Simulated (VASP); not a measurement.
# BaPdO3 (Pm-3m) in VASP: notebook

One crystal, BaPdO3, is run at these levels: PBEsol; tasks: single point.

All numbers are computed with VASP 6.6.1; they aren't measurements. Logs are shortened: lines on timing, memory, paths and dates and some standing lists are left out, and cuts for length are marked.

### 1 The structure

The structure is cubic, space group Pm-3m (No. 221). The conventional cell has a = 4.128 Å, b = 4.128 Å, c = 4.128 Å, α = 90.00°, β = 90.00°, γ = 90.00°. Ba (site symmetry m-3m) is surrounded by 12 O at 2.92 Å. Pd (site symmetry m-3m) has 6 O at 2.06 Å as nearest neighbours. Around O (site symmetry 4/mmm) lie 2 Pd at 2.06 Å.

The cell comes from a database or a generator and needn't be the stable form of this composition.

### 2 Single point, PBEsol

Input file INCAR:

```
PREC = Accurate
ENCUT = 520
EDIFF = 1E-6
ISMEAR = -1
SIGMA = 0.1
LREAL = False
LASPH = True
NELM = 80
ALGO = Normal
ISIF = 2
LWAVE = False
LCHARG = False
GGA = PS
NBANDS = 27
```

Input file KPOINTS:

```
regular mesh
0
Gamma
  6 6 6
```

Input file POSCAR:

```
BaPdO3
1.0
    4.1282700000      0.0000000000      0.0000000000
    0.0000000000      4.1282700000      0.0000000000
    0.0000000000      0.0000000000      4.1282700000
Ba Pd O
1 1 3
Direct
    0.0000000000      0.0000000000      0.0000000000
    0.5000000000      0.5000000000      0.5000000000
    0.0000000000      0.5000000000      0.5000000000
    0.5000000000      0.0000000000      0.5000000000
    0.5000000000      0.5000000000      0.0000000000
```

Potentials or basis: VASP PAW PBE potentials, release 64 (Ba_sv, Pd, O).

Launch:

```sh
$ cat potpaw_PBE.64/Ba_sv/POTCAR potpaw_PBE.64/Pd/POTCAR potpaw_PBE.64/O/POTCAR > POTCAR
$ mpirun -np 1 vasp_std > vasp.out
```

OUTCAR:

```text
PREC = Accurate
   ENCUT = 520
   EDIFF = 1E-6
   ISMEAR = -1
   LREAL = False
   LASPH = True
   NELM = 80
   ISIF = 2
   GGA = PS

 ion  position               nearest neighbor table
   1  0.000  0.000  0.000-   3 2.92   4 2.92   5 2.92   3 2.92   4 2.92   3 2.92   5 2.92   3 2.92
                             4 2.92   5 2.92   4 2.92   5 2.92   2 3.58   2 3.58   2 3.58   2 3.58
   2  0.500  0.500  0.500-   3 2.06   4 2.06   5 2.06   5 2.06   4 2.06   3 2.06   1 3.58   1 3.58
                             1 3.58   1 3.58   1 3.58   1 3.58   1 3.58   1 3.58
   3  0.000  0.500  0.500-   2 2.06   2 2.06   1 2.92   1 2.92   1 2.92   1 2.92
   4  0.500  0.000  0.500-   2 2.06   2 2.06   1 2.92   1 2.92   1 2.92   1 2.92
   5  0.500  0.500  0.000-   2 2.06   2 2.06   1 2.92   1 2.92   1 2.92   1 2.92

  LATTYP: Found a simple cubic cell.
 ALAT       =     4.1282700000

  Lattice vectors:

 A1 = (   4.1282700000,   0.0000000000,   0.0000000000)
 A2 = (   0.0000000000,   4.1282700000,   0.0000000000)
 A3 = (   0.0000000000,   0.0000000000,   4.1282700000)

Analysis of symmetry for initial positions (statically):
=====================================================================
 Subroutine PRICEL returns:
 Original cell was already a primitive cell.

 Routine SETGRP: Setting up the symmetry group for a
 simple cubic supercell.

 Subroutine GETGRP returns: Found 48 space group operations
 (whereof 48 operations were pure point group operations)
 out of a pool of 48 trial point group operations.

The static configuration has the point symmetry O_h .

Analysis of symmetry for dynamics (positions and initial velocities):
=====================================================================
 Subroutine PRICEL returns:
 Original cell was already a primitive cell.

 Routine SETGRP: Setting up the symmetry group for a
 simple cubic supercell.

 Subroutine GETGRP returns: Found 48 space group operations
 (whereof 48 operations were pure point group operations)
 out of a pool of 48 trial point group operations.

The dynamic configuration has the point symmetry O_h .

 Subroutine INISYM returns: Found 48 space group operations
 (whereof 48 operations are pure point group operations),
 and found     1 'primitive' translations

----------------------------------------------------------------------------------------

[... 93 lines left out ...]
   EDIFF  = 0.1E-05   stopping-criterion for ELM
   LREAL  =      F    real-space projection
   EDIFFG = 0.1E-04   stopping-criterion for IOM
   NSW    =      0    number of steps for IOM
   IBRION =     -1    ionic relax: 0-MD 1-quasi-New 2-CG
   NFREE  =      0    steps in history (QN), initial steepest desc. (CG)
   ISIF   =      2    stress and relaxation
   ISYM   =      2    0-nonsym 1-usesym 2-fastsym
   POTIM  = 0.5000    time-step for ionic-motion
   TEBEG  =    0.0;   TEEND  =   0.0 temperature during run
   PSTRESS=    0.0 pullay stress
   NELECT =      38.0000    total number of electrons
   NUPDOWN=      -1.0000    fix difference up-down
   EMIN   =  10.00;   EMAX   =-10.00  energy-range for DOS
   EFERMI =   0.00;   METHOD = LEGACY
   ISMEAR =    -1;   SIGMA  =   0.10  broadening in eV -4-tet -1-fermi 0-gaus
   EFERMI_NEDOS =   21; number of points for ismear=-14 and -15
   IALGO  =     38    algorithm
   IMIX   =      4    mixing-type and parameters
     AMIX     =   0.40;   BMIX     =  1.00
     AMIX_MAG =   1.60;   BMIX_MAG =  1.00
  volume/ion in A,a.u.               =      14.07        94.96
  Fermi-wavevector in a.u.,A,eV,Ry     =   1.333218  2.519417 24.183962  1.777471
  Thomas-Fermi vector in A             =   2.462093
   LORBIT       =      0    0 simple, 1 ext, 2 COOP (PROOUT), +10 PAW based schemes
   GGA     = PS    functional components
   LHFCALC =     F    Hartree Fock is set to
   AEXX    =    0.0000 exact exchange contribution
   IVDW    =     0    specifies the selected vdW correction
   LEPSILON=     F    determine dielectric tensor
   LRPA    =     F    only Hartree local field effects (RPA)
 non-spin polarized calculation
  energy-cutoff  :      520.00
  volume of cell :       70.36
 maximum number of plane-waves:      1924
 NGX is ok and might be reduce to    32
   NGX = 15   NGY = 15   NGZ = 15

 number of electron      38.0000021 magnetization

 Free energy of the ion-electron system (eV)
  ---------------------------------------------------
  ext. energy  EPLUGINS =         0.00000000
  ---------------------------------------------------
  free energy    TOTEN  =       -30.60871736 eV

  energy without entropy =      -30.45071384  energy(sigma->0) =      -30.52971560

 E-fermi :   3.3583     XC(G=0): -11.2509

 val. band max:        3.3431323107   @ k =   0.5000   0.3333   0.3333
 cond. band min:       3.3716186026   @ k =   0.1667   0.0000   0.0000
 fundamental gap:      0.0284862919
 Fermi energy:         3.3583239000

 k-point     1 :       0.0000    0.0000    0.0000
  band No.  band energies     occupation
      1     -21.7962      2.00000
      2     -13.9259      2.00000
      3     -13.2145      2.00000
      4     -13.2145      2.00000
      5      -6.9397      2.00000
      6      -6.9397      2.00000
[... 589 lines left out ...]
     26      12.8717      0.00000
     27      14.6373      0.00000

------------------------ aborting loop because EDIFF is reached ----------------------------------------

  FORCE on cell =-STRESS in cart. coord.  units (eV):
  Direction    XX          YY          ZZ          XY          YZ          ZX
  --------------------------------------------------------------------------------------
  -------------------------------------------------------------------------------------
  Total       -3.3288395     -3.3288395     -3.3288395      0.0000000      0.0000000     -0.0000000
  in kB      -75.8052277    -75.8052277    -75.8052277      0.0000000      0.0000000     -0.0000000
  external PRESSURE =     -75.8052277 kB  Pullay stress =       0.0000000 kB

 VOLUME and BASIS-vectors are now :
 -----------------------------------------------------------------------------
  energy-cutoff  :      520.00
  volume of cell :       70.36
      direct lattice vectors                 reciprocal lattice vectors
     4.128270000  0.000000000  0.000000000     0.242232218  0.000000000  0.000000000
     0.000000000  4.128270000  0.000000000     0.000000000  0.242232218  0.000000000
     0.000000000  0.000000000  4.128270000     0.000000000  0.000000000  0.242232218

 POSITION                                       TOTAL-FORCE (eV/Angst)
 -----------------------------------------------------------------------------------
      0.00000      0.00000      0.00000         0.000000      0.000000      0.000000
      2.06413      2.06413      2.06413         0.000000      0.000000      0.000000
      0.00000      2.06413      2.06413         0.000000      0.000000      0.000000
      2.06413      0.00000      2.06413         0.000000      0.000000      0.000000
      2.06413      2.06413      0.00000         0.000000      0.000000      0.000000
 -----------------------------------------------------------------------------------
    total drift:                                0.000000     -0.000000     -0.000000

  FREE ENERGIE OF THE ION-ELECTRON SYSTEM (eV)
  ---------------------------------------------------
  free  energy   TOTEN  =       -30.6087173567 eV

  energy  without entropy=      -30.4507138446  energy(sigma->0) =      -30.52971560
```

OSZICAR:

```text
N       E                     dE             d eps       ncg     rms          rms(c)
DAV:   1     0.243044079220E+03    0.24304E+03   -0.20254E+04  1080   0.136E+03
DAV:   2    -0.229576559529E+02   -0.26600E+03   -0.25686E+03  1291   0.300E+02
DAV:   3    -0.385229063393E+02   -0.15565E+02   -0.15409E+02  1354   0.762E+01
DAV:   4    -0.387644615063E+02   -0.24156E+00   -0.24112E+00  1388   0.871E+00
DAV:   5    -0.387691656827E+02   -0.47042E-02   -0.47033E-02  1356   0.885E-01    0.255E+01
DAV:   6    -0.346366276550E+02    0.41325E+01   -0.42555E+01  1203   0.532E+01    0.294E+01
DAV:   7    -0.306859620508E+02    0.39507E+01   -0.11962E+01  1148   0.316E+01    0.648E+00
DAV:   8    -0.306255695455E+02    0.60393E-01   -0.99143E-01  1216   0.717E+00    0.386E+00
DAV:   9    -0.306099353860E+02    0.15634E-01   -0.44475E-02  1254   0.173E+00    0.144E+00
DAV:  10    -0.306088669368E+02    0.10684E-02   -0.55697E-03  1395   0.549E-01    0.291E-01
DAV:  11    -0.306086939383E+02    0.17300E-03   -0.11273E-03  1382   0.280E-01    0.784E-02
DAV:  12    -0.306087177384E+02   -0.23800E-04   -0.68075E-05  1265   0.744E-02    0.105E-02
DAV:  13    -0.306087173567E+02    0.38172E-06   -0.58188E-06  1340   0.168E-02
   1 F= -.30608717E+02 E0= -.30529716E+02  d E =-.158004E+00
```

Wall time 18 s (1 thread of AMD EPYC 9R45 (Zen 5), shared host); peak memory 0.16 GiB.

Results:

- Free energy: -30.6087 eV
- Pressure: -7.6 GPa
- Band gap on the k mesh: none (metal or under the smearing width)

Levels at points of the mesh, in eV from the Fermi level:
```
           k point  band 17  band 18  band 19  band 20  band 21  band 22
(0.00, 0.00, 0.00)    -1.35    -1.35    -0.77    -0.77    -0.77     4.70
(0.50, 0.00, 0.00)    -1.33    -1.33     0.03     0.03     1.37     6.45
(0.50, 0.50, 0.00)    -0.27    -0.23    -0.23    -0.21     3.74     7.01
(0.50, 0.50, 0.50)     0.31     0.31     0.31     3.74     3.75     5.99
```

Caveat: the PAW data sets were made with another functional, which shifts forces and pressure a little. Spin-orbit coupling is left out, which matters for the levels of Ba.

(Part 1 of 2 ends here.)
